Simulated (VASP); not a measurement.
# Al2FeO4 (Fd-3m) in VASP: electric field gradients with PBE

Aim: the electric field gradients of Al2FeO4 with PBE.

All numbers are computed with VASP 6.6.1; they aren't measurements. Logs are shortened: lines on timing, memory, paths and dates and some standing lists are left out, and cuts for length are marked.

## 1. The cell of the first run

The structure is cubic, space group Fd-3m (No. 227). The conventional cell has a = 8.156 Å, b = 8.156 Å, c = 8.156 Å, α = 90.00°, β = 90.00°, γ = 90.00°. Al (site symmetry -3m) has 6 O at 1.93 Å within 2.6 Å. Fe (site symmetry -43m) has 4 O at 1.97 Å within 2.6 Å. Within 2.6 Å of O (site symmetry 3m) lie 3 Al at 1.93 Å and 1 Fe at 1.97 Å and 3 O at 2.54 Å.

## 2. Electric field gradients, PBE, collinear spin, ferromagnetic start

The input, INCAR:

```
PREC = Accurate
ENCUT = 520
EDIFF = 1E-8
ISMEAR = -1
SIGMA = 0.05
LREAL = False
LASPH = True
NELM = 150
ALGO = Normal
ISIF = 2
LWAVE = False
LCHARG = False
ISPIN = 2
MAGMOM = 0 0 0 0 4 4 0 0 0 0 0 0 0 0
LORBIT = 11
LMAXMIX = 4
GGA = PE
LEFG = True
NBANDS = 55
```

The input, KPOINTS:

```
Automatic mesh
0
Gamma
  6 6 6
```

The input, POSCAR:

```
Al2FeO4
1.0
    0.0000000000      4.0779000000      4.0779000000
    4.0779000000      0.0000000000      4.0779000000
    4.0779000000      4.0779000000      0.0000000000
Al Fe O
4 2 8
Direct
    0.1250000000      0.1250000000      0.1250000000
    0.6250000000      0.1250000000      0.1250000000
    0.1250000000      0.1250000000      0.6250000000
    0.1250000000      0.6250000000      0.1250000000
    0.7500000000      0.7500000000      0.7500000000
    0.5000000000      0.5000000000      0.5000000000
    0.8898061557      0.8898061557      0.8898061557
    0.9194184670      0.3601938443      0.3601938443
    0.8898061557      0.8898061557      0.3305815330
    0.3601938443      0.9194184670      0.3601938443
    0.3305815330      0.8898061557      0.8898061557
    0.3601938443      0.3601938443      0.3601938443
    0.8898061557      0.3305815330      0.8898061557
    0.3601938443      0.3601938443      0.9194184670
```

Potentials or basis: VASP PAW PBE potentials, release 64 (Al, Fe, O).

Command:

```bash
$ cat potpaw_PBE.64/Al/POTCAR potpaw_PBE.64/Fe/POTCAR potpaw_PBE.64/O/POTCAR > POTCAR
$ mpirun -np 1 vasp_std > vasp.out
```

OUTCAR:

```text
PREC = Accurate
   ENCUT = 520
   EDIFF = 1E-8
   ISMEAR = -1
   LREAL = False
   LASPH = True
   NELM = 150
   ISIF = 2
   ISPIN = 2
   LORBIT = 11
   GGA = PE

 ion  position               nearest neighbor table
   1  0.125  0.125  0.125-   9 1.93  14 1.93  10 1.93  11 1.93  13 1.93   8 1.93   2 2.88   3 2.88
                             4 2.88   3 2.88   4 2.88   2 2.88
   2  0.625  0.125  0.125-   7 1.93  12 1.93  10 1.93  13 1.93   9 1.93  14 1.93   1 2.88   3 2.88
                             4 2.88   1 2.88   3 2.88   4 2.88
   3  0.125  0.125  0.625-   7 1.93  12 1.93  10 1.93  11 1.93   8 1.93  13 1.93   1 2.88   1 2.88
                             2 2.88   4 2.88   4 2.88   2 2.88
   4  0.125  0.625  0.125-   7 1.93  12 1.93  11 1.93   8 1.93   9 1.93  14 1.93   1 2.88   3 2.88
                             1 2.88   2 2.88   3 2.88   2 2.88
   5  0.750  0.750  0.750-   9 1.97  11 1.97  13 1.97   7 1.97
   6  0.500  0.500  0.500-   8 1.97  10 1.97  14 1.97  12 1.97
   7  0.890  0.890  0.890-   2 1.93   3 1.93   4 1.93   5 1.97
   8  0.919  0.360  0.360-   1 1.93   4 1.93   3 1.93   6 1.97
   9  0.890  0.890  0.331-   1 1.93   2 1.93   4 1.93   5 1.97
  10  0.360  0.919  0.360-   1 1.93   2 1.93   3 1.93   6 1.97
  11  0.331  0.890  0.890-   1 1.93   4 1.93   3 1.93   5 1.97
  12  0.360  0.360  0.360-   2 1.93   3 1.93   4 1.93   6 1.97
  13  0.890  0.331  0.890-   1 1.93   2 1.93   3 1.93   5 1.97
  14  0.360  0.360  0.919-   1 1.93   2 1.93   4 1.93   6 1.97

  LATTYP: Found a face centered cubic cell.
 ALAT       =     8.1558000000

  Lattice vectors:

 A1 = (   0.0000000000,   4.0779000000,   4.0779000000)
 A2 = (   4.0779000000,   0.0000000000,   4.0779000000)
 A3 = (   4.0779000000,   4.0779000000,   0.0000000000)

Analysis of symmetry for initial positions (statically):
=====================================================================
 Subroutine PRICEL returns:
 Original cell was already a primitive cell.

 Routine SETGRP: Setting up the symmetry group for a
 face centered cubic supercell.

 Subroutine GETGRP returns: Found 48 space group operations
 (whereof 24 operations were pure point group operations)
 out of a pool of 48 trial point group operations.

The static configuration has the point symmetry T_d .
 The point group associated with its full space group is O_h .

Analysis of symmetry for dynamics (positions and initial velocities):
=====================================================================
 Subroutine PRICEL returns:
 Original cell was already a primitive cell.

 Routine SETGRP: Setting up the symmetry group for a
 face centered cubic supercell.

 Subroutine GETGRP returns: Found 48 space group operations
 (whereof 24 operations were pure point group operations)
 out of a pool of 48 trial point group operations.

The dynamic configuration has the point symmetry T_d .
 The point group associated with its full space group is O_h .

Analysis of structural, dynamic, and magnetic symmetry:
=====================================================================
 Subroutine PRICEL returns:
 Original cell was already a primitive cell.

 Routine SETGRP: Setting up the symmetry group for a
 face centered cubic supercell.

 Subroutine GETGRP returns: Found 48 space group operations
 (whereof 24 operations were pure point group operations)
 out of a pool of 48 trial point group operations.

The overall configuration has the point symmetry T_d .
 The point group associated with its full space group is O_h .

 Subroutine INISYM returns: Found 48 space group operations
 (whereof 24 operations are pure point group operations),
 and found     1 'primitive' translations

----------------------------------------------------------------------------------------

                                     Primitive cell

  volume of cell :     135.6250

  direct lattice vectors                    reciprocal lattice vectors
     0.000000000  4.077900000  4.077900000    -0.122612129  0.122612129  0.122612129
     4.077900000  0.000000000  4.077900000     0.122612129 -0.122612129  0.122612129
     4.077900000  4.077900000  0.000000000     0.122612129  0.122612129 -0.122612129

  length of vectors
     5.767021486  5.767021486  5.767021486     0.212370437  0.212370437  0.212370437

  position of ions in fractional coordinates (direct lattice)
     0.125000000  0.125000000  0.125000000
     0.625000000  0.125000000  0.125000000
     0.125000000  0.125000000  0.625000000
     0.125000000  0.625000000  0.125000000
     0.750000000  0.750000000  0.750000000
     0.500000000  0.500000000  0.500000000
     0.889806156  0.889806156  0.889806156
     0.919418467  0.360193844  0.360193844
[... 149 lines left out ...]
      5     -12.4377      1.00000
      6     -12.0993      1.00000
[... 837 lines left out ...]
     49      15.8346      0.00000
     50      15.8346      0.00000
 Fermi energy:         7.7805424003

 spin component 2

 k-point     1 :       0.0000    0.0000    0.0000
  band No.  band energies     occupation
      1     -14.3215      1.00000
      2     -12.9011      1.00000
      3     -12.3122      1.00000
      4     -12.3122      1.00000
      5     -12.3122      1.00000
      6     -11.9701      1.00000
[... 837 lines left out ...]
     49      16.0446      0.00000
     50      16.0446      0.00000
 [bands above 50 left out]

------------------------ aborting loop because EDIFF is reached ----------------------------------------

  FORCE on cell =-STRESS in cart. coord.  units (eV):
  Direction    XX          YY          ZZ          XY          YZ          ZX
  --------------------------------------------------------------------------------------
  -------------------------------------------------------------------------------------
  Total        3.4492997      3.4492997      3.4492997      0.0000000      0.0000000      0.0000000
  in kB       40.7475786     40.7475786     40.7475786      0.0000000      0.0000000      0.0000000
  external PRESSURE =      40.7475786 kB  Pullay stress =       0.0000000 kB

 VOLUME and BASIS-vectors are now :
 -----------------------------------------------------------------------------
  energy-cutoff  :      520.00
  volume of cell :      135.62
      direct lattice vectors                 reciprocal lattice vectors
     0.000000000  4.077900000  4.077900000    -0.122612129  0.122612129  0.122612129
     4.077900000  0.000000000  4.077900000     0.122612129 -0.122612129  0.122612129
     4.077900000  4.077900000  0.000000000     0.122612129  0.122612129 -0.122612129

 POSITION                                       TOTAL-FORCE (eV/Angst)
 -----------------------------------------------------------------------------------
      1.01947      1.01947      1.01947         0.000000      0.000000      0.000000
      1.01947      3.05842      3.05842         0.000000      0.000000      0.000000
      3.05842      3.05842      1.01947         0.000000      0.000000      0.000000
      3.05842      1.01947      3.05842         0.000000      0.000000      0.000000
      6.11685      6.11685      6.11685         0.000000      0.000000      0.000000
      4.07790      4.07790      4.07790         0.000000      0.000000      0.000000
      7.25708      7.25708      7.25708         0.021612      0.021612      0.021612
      2.93767      5.21813      5.21813        -0.021612      0.021612      0.021612
      4.97662      4.97662      7.25708        -0.021612     -0.021612      0.021612
      5.21813      2.93767      5.21813         0.021612     -0.021612      0.021612
      7.25708      4.97662      4.97662         0.021612     -0.021612     -0.021612
      2.93767      2.93767      2.93767        -0.021612     -0.021612     -0.021612
      4.97662      7.25708      4.97662        -0.021612      0.021612     -0.021612
      5.21813      5.21813      2.93767         0.021612      0.021612     -0.021612
 -----------------------------------------------------------------------------------
    total drift:                                0.000000      0.000000     -0.000000

  FREE ENERGIE OF THE ION-ELECTRON SYSTEM (eV)
  ---------------------------------------------------
  free  energy   TOTEN  =      -104.7094439072 eV

  energy  without entropy=     -104.6004555377  energy(sigma->0) =     -104.65494972

 Electric field gradients (V/A^2)
---------------------------------------------------------------------
 ion       V_xx      V_yy      V_zz      V_xy      V_xz      V_yz
---------------------------------------------------------------------
   1      -0.000     0.000     0.000    -6.259    -6.259    -6.259
   2      -0.000     0.000     0.000     6.259     6.259    -6.259
   3       0.000     0.000    -0.000    -6.259     6.259     6.259
   4       0.000    -0.000     0.000     6.259    -6.259     6.259
   5      -0.000    -0.000    -0.000     0.001     0.001     0.001
   6      -0.000    -0.000    -0.000     0.001     0.001     0.001
   7      -0.000    -0.000    -0.000     1.777     1.777     1.777
   8       0.001    -0.000    -0.000    -1.779    -1.779     1.778
   9      -0.000    -0.000     0.001     1.778    -1.779    -1.779
  10      -0.000     0.001    -0.000    -1.779     1.778    -1.779
  11       0.001    -0.000    -0.000    -1.779    -1.779     1.778
  12      -0.000    -0.000    -0.000     1.777     1.777     1.777
  13      -0.000     0.001    -0.000    -1.779     1.778    -1.779
  14      -0.000    -0.000     0.001     1.778    -1.779    -1.779
---------------------------------------------------------------------

 Electric field gradients after diagonalization (V/A^2)
 (convention: |V_zz| > |V_xx| > |V_yy|)
----------------------------------------------------------------------
 ion       V_xx      V_yy      V_zz     asymmetry (V_yy - V_xx)/ V_zz
----------------------------------------------------------------------
   1       6.259     6.259   -12.518       0.000
   2       6.259     6.259   -12.518       0.000
   3       6.259     6.259   -12.518       0.000
   4       6.259     6.259   -12.518       0.000
   5      -0.001    -0.001     0.003       0.000
   6      -0.001    -0.001     0.003       0.000
   7      -1.777    -1.777     3.554       0.000
   8      -1.780    -1.778     3.558       0.000
   9      -1.780    -1.778     3.558       0.000
  10      -1.780    -1.778     3.558       0.000
  11      -1.780    -1.778     3.558       0.000
  12      -1.777    -1.777     3.554       0.000
  13      -1.780    -1.778     3.558       0.000
  14      -1.780    -1.778     3.558       0.000
----------------------------------------------------------------------

           NMR quadrupolar parameters

 Cq : quadrupolar parameter    Cq=e*Q*V_zz/h
 eta: asymmetry parameters     (V_yy - V_xx)/ V_zz
 Q  : nuclear electric quadrupole moment in mb (millibarn)
----------------------------------------------------------------------
 ion       Cq(MHz)       eta       Q (mb)
----------------------------------------------------------------------
   1      -0.030       0.000       1.000
   2      -0.030       0.000       1.000
   3      -0.030       0.000       1.000
   4      -0.030       0.000       1.000
   5       0.000       0.000       1.000
   6       0.000       0.000       1.000
   7       0.009       0.000       1.000
   8       0.009       0.000       1.000
   9       0.009       0.000       1.000
  10       0.009       0.000       1.000
  11       0.009       0.000       1.000
  12       0.009       0.000       1.000
  13       0.009       0.000       1.000
  14       0.009       0.000       1.000
----------------------------------------------------------------------

 total charge

# of ion       s       p       d       tot
------------------------------------------
    1        0.310   0.389   0.000   0.699
    2        0.310   0.389   0.000   0.699
    3        0.310   0.389   0.000   0.699
    4        0.310   0.389   0.000   0.699
    5        0.336   0.441   6.137   6.914
    6        0.336   0.441   6.137   6.914
    7        1.548   3.589   0.000   5.137
    8        1.548   3.589   0.000   5.137
    9        1.548   3.589   0.000   5.137
   10        1.548   3.589   0.000   5.137
   11        1.548   3.589   0.000   5.137
   12        1.548   3.589   0.000   5.137
   13        1.548   3.589   0.000   5.137
   14        1.548   3.589   0.000   5.137
--------------------------------------------------
tot         14.299  31.148  12.275  57.723

 magnetization (x)

# of ion       s       p       d       tot
------------------------------------------
    1        0.003   0.004   0.000   0.007
    2        0.003   0.004   0.000   0.007
    3        0.003   0.004   0.000   0.007
    4        0.003   0.004   0.000   0.007
    5        0.019   0.066   3.410   3.495
    6        0.019   0.066   3.410   3.495
    7        0.004   0.059   0.000   0.063
    8        0.004   0.059   0.000   0.063
    9        0.004   0.059   0.000   0.063
   10        0.004   0.059   0.000   0.063
   11        0.004   0.059   0.000   0.063
   12        0.004   0.059   0.000   0.063
   13        0.004   0.059   0.000   0.063
   14        0.004   0.059   0.000   0.063
--------------------------------------------------
tot          0.083   0.621   6.820   7.524
```

It took 6.8 min on 1 thread of Intel Xeon 6975P-C (Granite Rapids), shared host; peak memory 0.49 GiB.

Results:

```yaml
Free_energy: -104.7094 eV
Pressure: 4.1 GPa
Largest_force: 0.037 eV/Å
Band_gap_on_the_k_mesh: zero (filled and empty bands overlap)
Net_moment: 8.00 μB per cell
Site_moments: Al +0.01; Fe +3.50; O +0.06 μB
Largest_electric_field_gradient_by_atom: Al -12.5; Fe +0.0; O +3.6 V/Å²
Valence_electrons_inside_the_program's_atomic_spheres: Al 0.70; Fe 6.91; O 5.14
```

Forces in eV/Å, atoms in the order of the input:
```
Al   0.000  0.000  0.000
Al   0.000  0.000  0.000
Al   0.000  0.000  0.000
Al   0.000  0.000  0.000
Fe   0.000  0.000  0.000
Fe   0.000  0.000  0.000
O    0.022  0.022  0.022
O   -0.022  0.022  0.022
O   -0.022 -0.022  0.022
O    0.022 -0.022  0.022
O    0.022 -0.022 -0.022
O   -0.022 -0.022 -0.022
O   -0.022  0.022 -0.022
O    0.022  0.022 -0.022
```

Levels at points of the mesh, in eV from the Fermi level:
Spin up:
| k point | band 39 | band 40 | band 41 | band 42 | band 43 | band 44 | band 45 | band 46 |
| --- | --- | --- | --- | --- | --- | --- | --- | --- |
| (0.00, 0.00, 0.00) | -2.07 | -1.52 | -1.52 | -1.52 | 1.02 | 5.14 | 5.14 | 5.14 |
| (0.50, 0.00, 0.00) | -2.02 | -2.02 | -1.71 | -1.71 | 3.34 | 3.62 | 5.52 | 6.09 |
| (0.50, 0.50, 0.00) | -2.19 | -2.19 | -1.84 | -1.84 | 4.11 | 4.11 | 5.98 | 5.98 |
Spin down:
```tsv
k point	band 31	band 32	band 33	band 34	band 35	band 36	band 37	band 38
(0.00, 0.00, 0.00)	-4.21	-4.21	-0.16	-0.15	-0.05	-0.04	0.80	0.80
(0.50, 0.00, 0.00)	-4.22	-4.22	-0.02	-0.02	0.03	0.03	0.74	0.95
(0.50, 0.50, 0.00)	-4.17	-4.17	-0.08	-0.08	0.17	0.17	0.88	0.88
```

Electric field gradients, principal values (V/Å²):
```tsv
atom	least	middle	greatest (by size)
1 Al	6.259	6.259	-12.518
2 Al	6.259	6.259	-12.518
3 Al	6.259	6.259	-12.518
4 Al	6.259	6.259	-12.518
5 Fe	-0.001	-0.001	0.003
6 Fe	-0.001	-0.001	0.003
7 O	-1.777	-1.777	3.554
8 O	-1.778	-1.780	3.558
9 O	-1.778	-1.780	3.558
10 O	-1.778	-1.780	3.558
11 O	-1.778	-1.780	3.558
12 O	-1.777	-1.777	3.554
13 O	-1.778	-1.780	3.558
14 O	-1.778	-1.780	3.558
```

Caveat: the cell stands under pressure; without QUAD_EFG the Cq values of the log hold for a quadrupole moment of 1 mb, not for the nuclei; semilocal functionals often make such compounds metallic where correlation or magnetic order opens a gap, which also shifts bond lengths; only a ferromagnetic start was run, and an antiferromagnetic order may lie lower in energy.
